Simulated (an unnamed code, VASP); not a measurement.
# InSb: VASP beside the unnamed code, part 2 of 2

Aim: how closely do two programs agree when they are given the same cell, functional and k mesh? The cell is taken from a series of runs on this material, whose earlier steps may have relaxed, scaled, displaced or heated it; both programs get it as it stands.

VASP 6.6.1 and the unnamed code.

So far: Starting point; VASP: single point, PBE0.

**3. The unnamed code: single point, PBE0**

Level of this step: the unnamed code beside VASP: Kohn-Sham DFT, plane waves, PBE0 (unnamed code).

The unnamed code runs on its PAW soft_1 files.

The same cell, functional, mesh and smearing now go to the unnamed code, which takes its cutoff from its data sets.

Contents of input.yaml:

```yaml
crystal:
  lattice:
    - [0.0, 3.2391, 3.2391]
    - [3.2391, 0.0, 3.2391]
    - [3.2391, 3.2391, 0.0]
  atoms:
    - { symbol: In, position: [0.0, 0.0, 0.0] }
    - { symbol: Sb, position: [0.25, 0.25, 0.25] }
kpoints:
  mp_grid: { grid: [4, 4, 4] }
  band_path:
    path:
      - [0.0, 0.0, 0.0]
      - [-0.5, -0.5, 0.0]
      - [-0.375, -0.375, 0.25]
      - [-0.375, 0.0, 0.375]
      - [0.0, 0.0, 0.5]
      - [-0.5, -0.25, 0.25]
    npoints: 1
hamiltonian:
  xc: pbe0
  pseudopotentials: { kind: paw, paw: { folder: soft_1 } }
scf:
  occupations: { method: fermi_dirac, width: 0.02 }
  n_extra_bands: 4
output:
  eigenvalues: true
```

The run is started by

```bash
dft run input.yaml --threads 3 --pin off --max-ram 92160MiB --backend cuda --events-out ev --progress --plain --runs-dir out --devices 1 --max-vram 13GiB
```

Numbers of over 12 decimals in the logs are rounded to 6 here.

Output:

```text
scf.n_extra_bands = 4 over 14 filled bands (N_el = 28.0): the run solves 18 bands
GPUs: using 1 of 1 available (devices: 1).
Engine: dft, x86_64-unknown-linux-gnu
Pseudopotentials: kind: paw
Pseudopotential: In, paw, valence charge 13, recommended cutoff 420 eV (normal), soft_1/In.paw
Pseudopotential: Sb, paw, valence charge 15, recommended cutoff 420 eV (normal), soft_1/Sb.paw
Functional definition: PBE0
  parameter a = 0.25
  parameter kappa = 0.804
  parameter beta = 0.066725
  exchange = (1 - a)*pbe_x(kappa = kappa, mu = beta*pi^2/3) + a*exact_x
  correlation = pbe_c(beta = beta)
device memory: the entry about to start is reckoned to put 1.0 GiB on a device that reports 64.0 GiB free (of which the cap on the GPU budget leaves the run 13.0 GiB)
GPU FFT provider: cuFFT
GPU libraries: cuBLAS 13.8.2, cuFFT 12.4.0, cuSOLVER 12.3.4
Crystal: 2 atoms, lattice volume = 67.968 Å³
Basis set: ecut = 420 eV, 1363 PW (Γ)
Bands: 18, of which v1, the nominal top of the filled ones, is band 14 counted from 1 (13 counted from 0)
Symmetry: 24 space group operations
Space group: F-43m (ITA 216), of the structure as read, at distance tolerance 4.1e-5 Å
k-points: 8 of 64 (time reversal used)
Non-local potential: In, projectors of the file, l = 0: 2, l = 1: 2, l = 2: 2, l = 3: 1
Non-local potential: Sb, projectors of the file, l = 0: 2, l = 1: 2, l = 2: 2, l = 3: 1
PAW form: soft (Blöchl's): semilocal exchange-correlation on the pseudo side does not see the compensation charge
PAW frozen core: In, regenerated for the run's functional, and the local potential with it (the file was generated under x = pbe(κ = 0.804, μ = 0.219515), c = pbe(β = 0.066725))
PAW frozen core: Sb, regenerated for the run's functional, and the local potential with it (the file was generated under x = pbe(κ = 0.804, μ = 0.219515), c = pbe(β = 0.066725))
PAW one-centre angular grid: In, 590 points (default); XC on 64 Gauss nodes
PAW one-centre angular grid: Sb, 590 points (default); XC on 64 Gauss nodes
Initial density: superposition of atomic densities (chi_scale 0.1, normalization cell, long waves kept (reshape's long-wave potential 0.00 eV rms))
Initial wavefunctions: pseudopotential atomic-orbital guess
GPU buffer pool allocated for 32768 grid points (all kernels)
GPU transforms: local potential and band sums: pruned to the plane-wave sphere, on 30×32×32
Functional: x = pbe(κ = 0.804, μ = 0.219515), c = pbe(β = 0.066725), warm-up for x = 0.75 pbe(κ = 0.804, μ = 0.219515) + 0.25 exact, c = pbe(β = 0.066725)
SCF iter   1: F=—  HF=-12082.517048 eV  |F-HF|=—  |Δ(HF+E_count)|=         —  Δρ=2.31e-2  dr2=3.16e-1  ethr=1.00e-1  ⟨swp⟩=5.0  Hψ=397  notcnv=0
preconditioner: auto → none  [insulator: Δε(μ)=0.539 eV  Ē_g=14.031 eV  σ=0.020 eV  W_gap=0.66  n_scr=14 (ndim 8)  ℏωp=19.1 eV  f_vac=0.015  D(μ)=1.04/eV (n_scr^D=0)]
SCF iter   2: F=—  HF=-12082.542478 eV  |F-HF|=—  |Δ(HF+E_count)|=   2.54e-2  Δρ=1.12e-2  dr2=6.65e-2  ethr=1.13e-3  ⟨swp⟩=4.4  Hψ=423  notcnv=0  defer=3
SCF iter   3: F=—  HF=-12082.548839 eV  |F-HF|=—  |Δ(HF+E_count)|=   6.36e-3  Δρ=2.51e-3  dr2=6.87e-3  ethr=2.38e-4  ⟨swp⟩=3.6  Hψ=355  notcnv=0
iter 4 solved again at ethr=5.58e-7 eV; its pass at ethr=2.45e-5 eV (dr2=1.56e-4 eV) is discarded
SCF iter   4: F=—  HF=-12082.546179 eV  |F-HF|=—  |Δ(HF+E_count)|=   2.66e-3  Δρ=6.41e-4  dr2=1.69e-4  ethr=5.58e-7  ⟨swp⟩=3.5  Hψ=729  notcnv=0
SCF iter   5: F=—  HF=-12082.546235 eV  |F-HF|=—  |Δ(HF+E_count)|=   5.61e-5  Δρ=2.65e-4  dr2=2.50e-5  ethr=5.58e-7  ⟨swp⟩=3.4  Hψ=326  notcnv=0
SCF iter   6: F=—  HF=-12082.546251 eV  |F-HF|=—  |Δ(HF+E_count)|=   1.61e-5  Δρ=4.85e-5  dr2=1.44e-6  ethr=8.91e-8  ⟨swp⟩=3.6  Hψ=342  notcnv=0
SCF iter   7: F=—  HF=-12082.546252 eV  |F-HF|=—  |Δ(HF+E_count)|=   9.65e-7  Δρ=8.72e-6  dr2=4.98e-8  ethr=5.16e-9  ⟨swp⟩=3.9  Hψ=381  notcnv=0
SCF iter   8: F=—  HF=-12082.546252 eV  |F-HF|=—  |Δ(HF+E_count)|=   9.61e-8  Δρ=1.99e-6  dr2=3.53e-9  ethr=1.78e-10  ⟨swp⟩=3.9  Hψ=309  notcnv=0
SCF iter   9: F=-12082.546252 eV  HF=-12082.546252 eV  |F-HF|=1.82e-12  |Δ(HF+E_count)|=   1.94e-9  Δρ=2.80e-7  dr2=1.58e-11  ethr=1.26e-11  ⟨swp⟩=3.9  Hψ=371  notcnv=0
SCF 1 converged in 9 iterations: F = -12082.546252 eV  dr2 = 1.58e-11
  greatest PAW one-centre occupation: 0.995 electrons in one spin orbital (limit 2), on the Sb atom at site 1 (counted from 0), in its partial waves of l = 2
device memory: the entry about to start is reckoned to put 1.7 GiB on a device that reports 67.5 GiB free (of which the cap on the GPU budget leaves the run 13.0 GiB)
GPU FFT provider: cuFFT
GPU libraries: cuBLAS 13.8.2, cuFFT 12.4.0, cuSOLVER 12.3.4
Initial density: handed on by an earlier stage of this run
Initial wavefunctions: those handed on with the density
GPU buffer pool allocated for 32768 grid points (all kernels)
GPU transforms: local potential and band sums: pruned to the plane-wave sphere, on 30×32×32
Functional: x = 0.75 pbe(κ = 0.804, μ = 0.219515) + 0.25 exact, c = pbe(β = 0.066725)
Exchange kernel: α = 0.2500, full range, Wigner–Seitz truncation, v(0) = 9237.7774 eV·Å³, q-mesh 4×4×4, nearest image of the exchange supercell L = 18.32 Å, pair-density grid 18×18×18, without the augmentation charges, whose exchange is taken in its separable form by FFT convolution over the k-point mesh (sized by the pseudopotential files, 25×25×25 at the most), smooth part of the exact exchange by density-matrix convolution in up to 1.62 GiB of GPU memory as planned if the GPU has room (build and FFT work areas not counted)
Frozen-core exchange: fock
[...]
preconditioner: auto → none  [insulator: Δε(μ)=0.355 eV  Ē_g=16.628 eV  σ=0.020 eV  W_gap=1.00  n_scr=14 (ndim 8)  ℏωp=19.1 eV  f_vac=0.108  D(μ)=0.00/eV (n_scr^D=0)]
[...]
SCF iter   5: F=—  HF=-12089.377537 eV  |F-HF|=—  |Δ(HF+E_count)|=   6.84e-7  Δρ=1.78e-5  dr2=1.20e-7  ethr=6.43e-9  ⟨swp⟩=3.9  Hψ=379  notcnv=0
SCF iter   6: F=-12089.377537 eV  HF=-12089.377537 eV  |F-HF|=2.68e-9  |Δ(HF+E_count)|=   1.02e-8  Δρ=6.10e-6  dr2=1.18e-8  ethr=4.28e-10  ⟨swp⟩=4.2  Hψ=404  notcnv=0
SCF 2 converged in 6 iterations: F = -12089.377537 eV  dr2 = 1.18e-8
hybrid outer 1: dexx = +2.130e-2 eV, tail = 5.89e-3 eV
GPU FFT provider: cuFFT
GPU libraries: cuBLAS 13.8.2, cuFFT 12.4.0, cuSOLVER 12.3.4
GPU buffer pool allocated for 32768 grid points (all kernels)
GPU transforms: local potential and band sums: pruned to the plane-wave sphere, on 30×32×32
Exchange kernel: α = 0.2500, full range, Wigner–Seitz truncation, v(0) = 9237.7774 eV·Å³, q-mesh 4×4×4, nearest image of the exchange supercell L = 18.32 Å, pair-density grid 18×18×18, without the augmentation charges, whose exchange is taken in its separable form by FFT convolution over the k-point mesh (sized by the pseudopotential files, 25×25×25 at the most), smooth part of the exact exchange by density-matrix convolution in up to 1.62 GiB of GPU memory as planned if the GPU has room (build and FFT work areas not counted)
Frozen-core exchange: fock
SCF iter   1: F=—  HF=-12089.400476 eV  |F-HF|=—  |Δ(HF+E_count)|=         —  Δρ=7.07e-4  dr2=2.71e-4  ethr=1.05e-4  ⟨swp⟩=2.2  Hψ=292  notcnv=0
preconditioner: auto → none  [insulator: Δε(μ)=1.140 eV  Ē_g=16.632 eV  σ=0.020 eV  W_gap=1.00  n_scr=14 (ndim 8)  ℏωp=19.1 eV  f_vac=0.106  D(μ)=0.00/eV (n_scr^D=0)]
iter 2 solved again at ethr=2.67e-8 eV; its pass at ethr=7.46e-7 eV (dr2=7.49e-6 eV) is discarded
SCF iter   2: F=—  HF=-12089.400610 eV  |F-HF|=—  |Δ(HF+E_count)|=   1.34e-4  Δρ=1.46e-4  dr2=7.33e-5  ethr=2.67e-8  ⟨swp⟩=3.5  Hψ=727  notcnv=0
SCF iter   3: F=-12089.400963 eV  HF=-12089.400969 eV  |F-HF|=6.16e-6  |Δ(HF+E_count)|=   3.59e-4  Δρ=1.54e-4  dr2=1.46e-5  ethr=2.67e-8  ⟨swp⟩=5.1  Hψ=457  notcnv=0
SCF 3 stopped early in 3 iterations: F = -12089.400963 eV  dr2 = 1.46e-5
hybrid outer 2: dexx = +4.297e-4 eV, tail = 4.99e-5 eV, Δε = 2.05e-1 eV (about 2.01e-2 eV left of the loop's levels)
GPU FFT provider: cuFFT
GPU libraries: cuBLAS 13.8.2, cuFFT 12.4.0, cuSOLVER 12.3.4
GPU buffer pool allocated for 32768 grid points (all kernels)
GPU transforms: local potential and band sums: pruned to the plane-wave sphere, on 30×32×32
Exchange kernel: α = 0.2500, full range, Wigner–Seitz truncation, v(0) = 9237.7774 eV·Å³, q-mesh 4×4×4, nearest image of the exchange supercell L = 18.32 Å, pair-density grid 18×18×18, without the augmentation charges, whose exchange is taken in its separable form by FFT convolution over the k-point mesh (sized by the pseudopotential files, 25×25×25 at the most), smooth part of the exact exchange by density-matrix convolution in up to 1.62 GiB of GPU memory as planned if the GPU has room (build and FFT work areas not counted)
Frozen-core exchange: fock
SCF iter   1: F=—  HF=-12089.400922 eV  |F-HF|=—  |Δ(HF+E_count)|=         —  Δρ=3.76e-5  dr2=3.97e-6  ethr=6.08e-7  ⟨swp⟩=3.6  Hψ=317  notcnv=0
preconditioner: auto → none  [insulator: Δε(μ)=1.160 eV  Ē_g=16.636 eV  σ=0.020 eV  W_gap=1.00  n_scr=14 (ndim 8)  ℏωp=19.1 eV  f_vac=0.106  D(μ)=0.00/eV (n_scr^D=0)]
SCF iter   2: F=—  HF=-12089.400922 eV  |F-HF|=—  |Δ(HF+E_count)|=   2.23e-7  Δρ=1.39e-5  dr2=3.45e-6  ethr=2.16e-9  ⟨swp⟩=4.0  Hψ=337  notcnv=0
SCF iter   3: F=—  HF=-12089.400977 eV  |F-HF|=—  |Δ(HF+E_count)|=   5.46e-5  Δρ=1.26e-5  dr2=2.74e-7  ethr=2.79e-10  ⟨swp⟩=4.4  Hψ=507  notcnv=0
SCF iter   4: F=-12089.400977 eV  HF=-12089.400977 eV  |F-HF|=1.57e-8  |Δ(HF+E_count)|=   8.03e-8  Δρ=9.72e-6  dr2=7.38e-8  ethr=2.79e-10  ⟨swp⟩=4.0  Hψ=356  notcnv=0
SCF 4 converged in 4 iterations: F = -12089.400977 eV  dr2 = 7.38e-8
hybrid outer 3: dexx = +5.069e-7 eV, tail = 1.95e-7 eV, Δε = 3.03e-3 eV (about 6.52e-4 eV left of the loop's levels)
device memory: the entry about to start is reckoned to put 0.4 GiB on a device that reports 52.2 GiB free (of which the cap on the GPU budget leaves the run 13.0 GiB)
NSCF: frozen V_eff on 6 k-points
hybrid SCF converged: 3 outer / 13 inner (+9 warm-up), last move |dexx| = 5.07e-7 eV, tail = 1.95e-7 eV
Stability not checked: this state was not tested for a lower state beside it, because the functional holds exact exchange (a hybrid, or Hartree-Fock), whose exchange loop this test does not read (fock_operator; see scf.lower_state_search)
Free energy (F): -12089.400977 eV
Frozen-core exchange: fock
Harris-Foulkes:  -12089.400977 eV  (|F-HF|=1.57e-8)
Internal energy: -12089.400977 eV  (E = F + TS)
E sigma→0 (E₀):  -12089.400977 eV
Fermi energy:    7.457397 eV
--- Per-component energies (eV) ---
  E_band       = -320.636491
  E_kinetic    = 382.657147
  E_local      = -3123.617235  (includes V_loc(G=0)·N_el)
  E_nonlocal   = 716.237856
  E_hartree    = 1295.359140
  E_xc         = -185.107876
  E_vxc        = -137.966767  (∫ρ·V_xc dr)
  E_exx        = -84.590466  (= α·E_x^exact, valence–valence)
  E_paw        = -8735.650080  (= ΣΔE_a)
  E_vpaw       = -579.488823  (= ΣTr[D̂ρ^β])
  E_aug_tail   = 0.000282  (compensation charges beyond the density's cutoff)
  E_ewald      = -2355.252583
  E_core_change = 0.562838  (= ΣΔE_core)
  E_smearing   = -0.000000  (= −TS)
  E_closure    = 0.000000  (closes the sum)
  Σ components = -12089.400977   (vs F -12089.400977, Δ=0.00e0)
--- Band table (eV; the first three rows and the last of 8) ---
  k-point 0: bands = [... 10 lower, -5.0023, 6.8654, 6.8654, 6.8654, 8.0275, 11.1255, 11.1255, 11.1255]
  k-point 1: bands = [... 10 lower, -4.4024, 2.9898, 6.2180, 6.2180, 9.0076, 11.9238, 11.9238, 13.0670]
  k-point 2: bands = [... 10 lower, -3.4647, 0.6608, 5.7497, 5.7497, 8.6495, 12.0258, 12.0258, 14.3573]
  k-point 7: bands = [... 10 lower, -2.7309, 0.4807, 3.7062, 3.8680, 11.8620, 12.1406, 12.5735, 13.1605]
```

Elapsed: 20 s, on 1 × NVIDIA H100 80GB HBM3 (shared by up to 6 runs) with 3 threads of AMD EPYC 7R13 (Zen 3), shared host; peak memory 1.1 GiB.

**4. Comparison**

Known differences besides the potentials themselves: exact exchange at q = 0 is treated differently, which shows on coarse meshes; VASP keeps PBE cores, the unnamed code makes them for the functional; the data sets hold 28 valence electrons in the unnamed code (on its PAW soft_1 files) and 18 in VASP; the cutoff is 420 eV in the unnamed code and 400 eV in VASP; VASP takes a coarser grid for exact exchange (PRECFOCK = Fast). Total energies have different zeros and are not compared.

The two programs side by side:

```csv
quantity,unnamed code,VASP,difference
gap on the k mesh (eV),1.162,1.246,-0.083
```

A gap on the mesh is an upper bound, since the band edges may lie between its points. VASP's last cycles still show a density residual of 1e-02, so its state may not be settled.

**5. Results**

```json
{
  "difference in gap on the k mesh (single point, PBE0)": "-0.083 eV"
}
```

The difference in gap on the k mesh is -0.083 eV (single point, PBE0), at about the 0.08 eV picked in this series as the mark of a large difference. The data sets hold unlike numbers of valence electrons (28 in the unnamed code and 18 in VASP), so part of the differences may come from the potentials. What causes the difference of the single point, PBE0 pair stays open here. Such differences can come from data sets, numerical settings and the points named under the comparisons, not from the functional's error against experiment.

[Lines on the potential files, build, host, timing and source positions are cut from VASP's logs without a mark.]

[Logs are printed without paths, hosts, clocks, repeated set-up lines and the standing remarks that a program may print on its own settings, such as how far it seeks lower states.]

[Hosts, paths, dates, database ids (printed as entryN), source tags and the programs' standing remarks are cut or masked in the printed files.]

[VASP runs that did not converge can be left out without a line of their own.]
